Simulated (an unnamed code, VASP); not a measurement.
# Cross-check of CaF2 (Fluorite) between VASP and the unnamed code, part 3 of 3

Wanted: the spread between two codes on one cell, functional and k mesh.

VASP 6.6.1 and the unnamed code.

So far: Set-up; the unnamed code: zone-centre phonons, PBE; VASP: zone-centre phonons, PBE.

## 4. Differences

Known differences besides the PAW data sets themselves: the cutoff is 420 eV in the unnamed code and 520 eV in VASP; VASP leaves aspherical gradient terms in its spheres out (LASPH is not set), the unnamed code keeps them. Total energies have different zeros and are not compared.

Both answers:

| quantity | unnamed code | VASP | difference |
| --- | --- | --- | --- |
| ε∞ xx | 2.26 | 2.25 | +0.43 % |
| ε∞ yy | 2.26 | 2.25 | +0.43 % |
| ε∞ zz | 2.26 | 2.25 | +0.43 % |
| Born charge of Ca1 (mean of the diagonal) (e) | 2.36 | 2.36 | 0.00 |
| Born charge of F2 (mean of the diagonal) (e) | -1.18 | -1.18 | 0.00 |
| mode 4 to 6 (cm⁻¹) | 227.2 | 234.3 | -3.02 % |
| mode 7 to 9 (cm⁻¹) | 305.0 | 307.3 | -0.74 % |

## 5. VASP: relaxation of cell and atoms, PBEsol with D3(BJ)

The relaxed volume is the usual yardstick between codes: its relative difference is about their pressure difference at one cell divided by the bulk modulus. The cell compared in this pair holds 39.16 Å³, against 41.91 Å³ for the pair before.

Contents of INCAR:

```
SYSTEM = CaF2
PREC = Accurate
ENCUT = 520
EDIFF = 1E-07
NELM = 100
ISMEAR = 0
SIGMA = 0.03
LREAL = .FALSE.
ALGO = Normal
GGA = PS
IVDW = 12
NBANDS = 18
LORBIT = 11
LWAVE = .FALSE.
LCHARG = .FALSE.
KPAR = 2
IBRION = 2
NSW = 50
ISIF = 3
EDIFFG = -0.002
```

Contents of POSCAR:

```
CaF2
1.0
    0.0000000000      2.6953263095      2.6953263095
    2.6953263095      0.0000000000      2.6953263095
    2.6953263095      2.6953263095      0.0000000000
Ca F
1 2
Direct
    0.0000000000      0.0000000000      0.0000000000
    0.7500000000      0.7500000000      0.7500000000
    0.2500000000      0.2500000000      0.2500000000
```

Contents of KPOINTS:

```
Automatic mesh
0
Gamma
8 8 8
0 0 0
```

PAW data sets: Ca_sv and F (PBE family, release 64).

Started as:

```console
$ mpirun -np 2 vasp_std
```

Numbers of over 12 decimals in the logs are rounded to 6 here.

Output:

```text
[banner, memory and clock lines left out]
running    2 mpi-ranks, on    1 nodes
[...]
|                                                                             |
|               ----> ADVICE to this user running VASP <----                  |
|                                                                             |
|     You enforced a specific xc type in the INCAR file but a different       |
|     [... a line on the potential file left out ...]
|     I HOPE YOU KNOW WHAT YOU ARE DOING!                                     |
|                                                                             |

 LDA part: xc-table for (Slater+PW92), standard interpolation
 POSCAR, INCAR and KPOINTS ok, starting setup
[...]
entering main loop
       N       E                     dE             d eps       ncg     rms          rms(c)
DAV:   1     0.212934944850E+03    0.21293E+03   -0.13550E+04  1044   0.137E+03
DAV:   2    -0.846055370640E+01   -0.22140E+03   -0.21424E+03  1278   0.363E+02
DAV:   3    -0.186292721068E+02   -0.10169E+02   -0.10140E+02  1130   0.824E+01
DAV:   4    -0.189739789733E+02   -0.34471E+00   -0.34436E+00  1712   0.121E+01
[...]
DAV:  13    -0.178939278643E+02    0.25048E-06   -0.28605E-06  1328   0.136E-02    0.310E-03
DAV:  14    -0.178939276086E+02    0.25569E-06   -0.73181E-07  1148   0.725E-03    0.380E-04
DAV:  15    -0.178939276071E+02    0.15239E-08   -0.19350E-08   624   0.147E-03
   1 F= -.18338549E+02 E0= -.18338549E+02  d E =-.183385E+02
[...]
N       E                     dE             d eps       ncg     rms          rms(c)
DAV:   1    -0.178937207171E+02    0.20689E-03   -0.22921E-03  1204   0.455E-01    0.775E-02
DAV:   2    -0.178936279841E+02    0.92733E-04   -0.39988E-04  1142   0.155E-01    0.201E-02
DAV:   3    -0.178936184320E+02    0.95521E-05   -0.17482E-05  1492   0.484E-02    0.822E-03
DAV:   4    -0.178936173793E+02    0.10527E-05   -0.95312E-06  1608   0.227E-02    0.287E-03
DAV:   5    -0.178936174115E+02   -0.32239E-07   -0.12831E-07   998   0.341E-03
   2 F= -.18338552E+02 E0= -.18338552E+02  d E =-.303075E-05
 trial-energy change:   -0.000003  1 .order   -0.000005   -0.000010   -0.000001
 step:   1.1027(harm=  1.1027)  dis= 0.00000  next Energy=   -18.338554 (dE=-0.530E-05)
 reached required accuracy - stopping structural energy minimisation
```

Parts of OUTCAR (step 5):

```text
 Edisp (eV)   -0.44462

 Edisp (eV)   -0.44493

  Total      -0.00131    -0.00131    -0.00131     0.00000     0.00000     0.00000
  in kB      -0.05378    -0.05378    -0.05378     0.00000     0.00000     0.00000
  external pressure =       -0.05 kB  Pullay stress =        0.00 kB

 POSITION                                       TOTAL-FORCE (eV/Angst)
 -----------------------------------------------------------------------------------
      5.38943      2.69471      2.69471        -0.000000     -0.000000     -0.000000
      4.04207      4.04207      4.04207         0.000000      0.000000      0.000000
      1.34736      1.34736      1.34736        -0.000000     -0.000000     -0.000000
 -----------------------------------------------------------------------------------
    total drift:                                0.000000      0.000000      0.000000

  FREE ENERGIE OF THE ION-ELECTRON SYSTEM (eV)
  ---------------------------------------------------
  free  energy   TOTEN  =       -18.3385519006 eV

  energy  without entropy=      -18.3385519006  energy(sigma->0) =      -18.33855190

 reached required accuracy - stopping structural energy minimisation

[... 1 part as in an earlier step ...]

[... 2 further parts left out ...]
[key lines of the parts left out:]
E-fermi :  -0.6529
```

## 6. The unnamed code: relaxation of cell and atoms, PBEsol with D3(BJ)

The same cell, functional, mesh and smearing now go to the unnamed code, which takes its cutoff from its data sets.

The cell comes out of the VASP series on this material, whose earlier steps may have relaxed, scaled or displaced it; both programs get it as it stands.

Contents of input.yaml:

```yaml
crystal:
  lattice:
    - [0.0, 2.6953263095, 2.6953263095]
    - [2.6953263095, 0.0, 2.6953263095]
    - [2.6953263095, 2.6953263095, 0.0]
  atoms:
    - { symbol: Ca, position: [0.0, 0.0, 0.0] }
    - { symbol: F, position: [0.75, 0.75, 0.75] }
    - { symbol: F, position: [0.25, 0.25, 0.25] }
hamiltonian:
  xc: pbesol
  pseudopotentials: { kind: paw }
  dispersion: d3bj
kpoints:
  mp_grid: { grid: [8, 8, 8] }
scf:
  occupations: { method: gaussian, width: 0.03 }
relax:
  f_tol: 0.01
  max_steps: 60
  cell: { stress_tol: 0.05 }
output:
  forces: true
  stress: true
  write_density: true
  write_potential: true
  elf: true
  volumetric_format: npy
```

Started as:

```console
$ dft run input.yaml --threads 4 --pin off --max-ram 9216MiB --backend cpu --events-out ev --progress --plain --runs-dir out
```

Output:

```text
[...]
Crystal: 3 atoms, lattice volume = 39.162 Å³
Basis set: ecut = 420 eV, 749 PW (Γ), exchange–correlation on 54×54×54 points (8 copies of the dense FFT grid, shifted against one another)
Bands: 16, of which v1, the nominal top of the filled ones, is band 12 counted from 1 (11 counted from 0)
Symmetry: 48 space group operations
[...]
k-points: 29 of 512
[...]
F+E_penalty+E_count = -3401.32935388 eV   max|allowed force component| = 3.084e-17 eV/Å   (the final SCF, on the basis selected at the relaxed cell)
  cell:  # Å, volume = 39.0049 Å³
    - [0, 2.691718, 2.691718]
    - [2.691718, 0, 2.691718]
    - [2.691718, 2.691718, 0]
  atoms:
    - { symbol: Ca, position: [0, 0, 0] }
    - { symbol: F, position: [0.750000, 0.750000, 0.750000] }
    - { symbol: F, position: [0.25, 0.25, 0.25] }
[key lines of the parts left out:]
SCF converged after 5 iterations
Free energy (F): -3401.329354 eV
Fermi energy:    7.323598 eV
P = ⅓ Tr σ = -0.0329 GPa (-0.329 kbar)
```

Run time: 0.92 s. Hardware: 4 threads of Intel Xeon Platinum 8559C (Emerald Rapids), shared host; peak memory 0.38 GiB; 2.7 s of CPU time.

## 7. Comparison

What differs besides the data sets and the points named for the pairs above, as far as they apply: both relaxations stop at a tolerance, which leaves soft axes loose, and VASP keeps its plane-wave basis; the unnamed code makes its cores anew for this functional, VASP keeps those of its PBE data sets; the unnamed code adds a Pulay correction to the stress that steers its cell, VASP none. Total energies have different zeros and are not compared.

Compared:

| quantity | unnamed code | VASP | difference |
| --- | --- | --- | --- |
| volume (Å³) | 39.00 | 39.14 | -0.33 % |
| edge a after relaxation, in the typed setting (Å) | 3.807 | 3.811 | -0.11 % |

The walks stopped with -0.03 GPa left in the unnamed code and -0.01 GPa in VASP; each walk ends within a tolerance, so the volume difference is uncertain by about these residues over the bulk modulus, most in soft cells.

## 8. What came out

| Item | Value |
| --- | --- |
| difference in mode 4 to 6 (zone-centre phonons, PBE) | -3.0 % |
| difference in volume (relaxation of cell and atoms, PBEsol with D3(BJ)) | -0.33 % |

The difference in mode 4 to 6 is -3.0 % (zone-centre phonons, PBE), at about the 3 % picked in this series as the mark of a large difference. Differences of this kind measure data sets and numerical settings, not the functional's error against experiment.

[Lines on the potential files, build, host, timing and source positions are cut from VASP's logs without a mark.]

[Logs are printed without paths, hosts, clocks, repeated set-up lines and the standing remarks that a program may print on its own settings, such as how far it seeks lower states.]

[Hosts, paths, dates, database ids (printed as entryN), source tags and the programs' standing remarks are cut or masked in the printed files.]
